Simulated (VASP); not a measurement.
A run of VASP 6.6.1:

Contents of INCAR:

```
SYSTEM = MoPd
ALGO     = Normal         ! electronic algorithm
EDIFF    = 1E-6           ! SCF threshold, eV
EDIFFG   = -0.01          ! ionic threshold
ENCUT    = 600            ! plane-wave cutoff, eV
GGA      = PS             ! functional
IBRION   = 2              ! ionic algorithm
ISIF     = 3              ! what is computed and relaxed
ISMEAR   = -1             ! smearing method
LASPH    = .TRUE.         ! aspherical terms in the spheres
LCHARG   = .FALSE.        ! write CHGCAR
LREAL    = .FALSE.        ! projectors in reciprocal space
LWAVE    = .FALSE.        ! write WAVECAR
NELM     = 100            ! most SCF steps
NSW      = 60             ! ionic steps
PREC     = Accurate       ! precision mode
SIGMA    = 0.05           ! smearing width, eV
```

The input KPOINTS:

```
k-points
0
G
  10 10 10
  0 0 0
```

The input POSCAR:

```
MoPd
1.0
    1.3876679665      0.8011704740      4.6447711807
   -1.3876679665      0.8011704740      4.6447711807
    0.0000000000     -1.6023409480      4.6447711807
Pd Mo
1 1
Direct
    0.5000000000      0.5000000000      0.5000000000
    0.0000000000      0.0000000000      0.0000000000
```

Potentials or basis: VASP PAW PBE potentials, release 64 (Pd, Mo_sv).

Launch:

```sh
$ cat potpaw_PBE.64/Pd/POTCAR potpaw_PBE.64/Mo_sv/POTCAR > POTCAR
$ mpirun -np 1 vasp_std > vasp.out
```

Hardware: 1 thread of Intel(R) Xeon(R) 6975P-C (Granite Rapids) (shared host).

How long does it take, and how much memory?

Wall time 2.5 min on 1 thread of Intel(R) Xeon(R) 6975P-C (Granite Rapids) (shared host), peak memory 0.31 GiB. Counts: scf iterations 40, k points 116, ion steps 4.
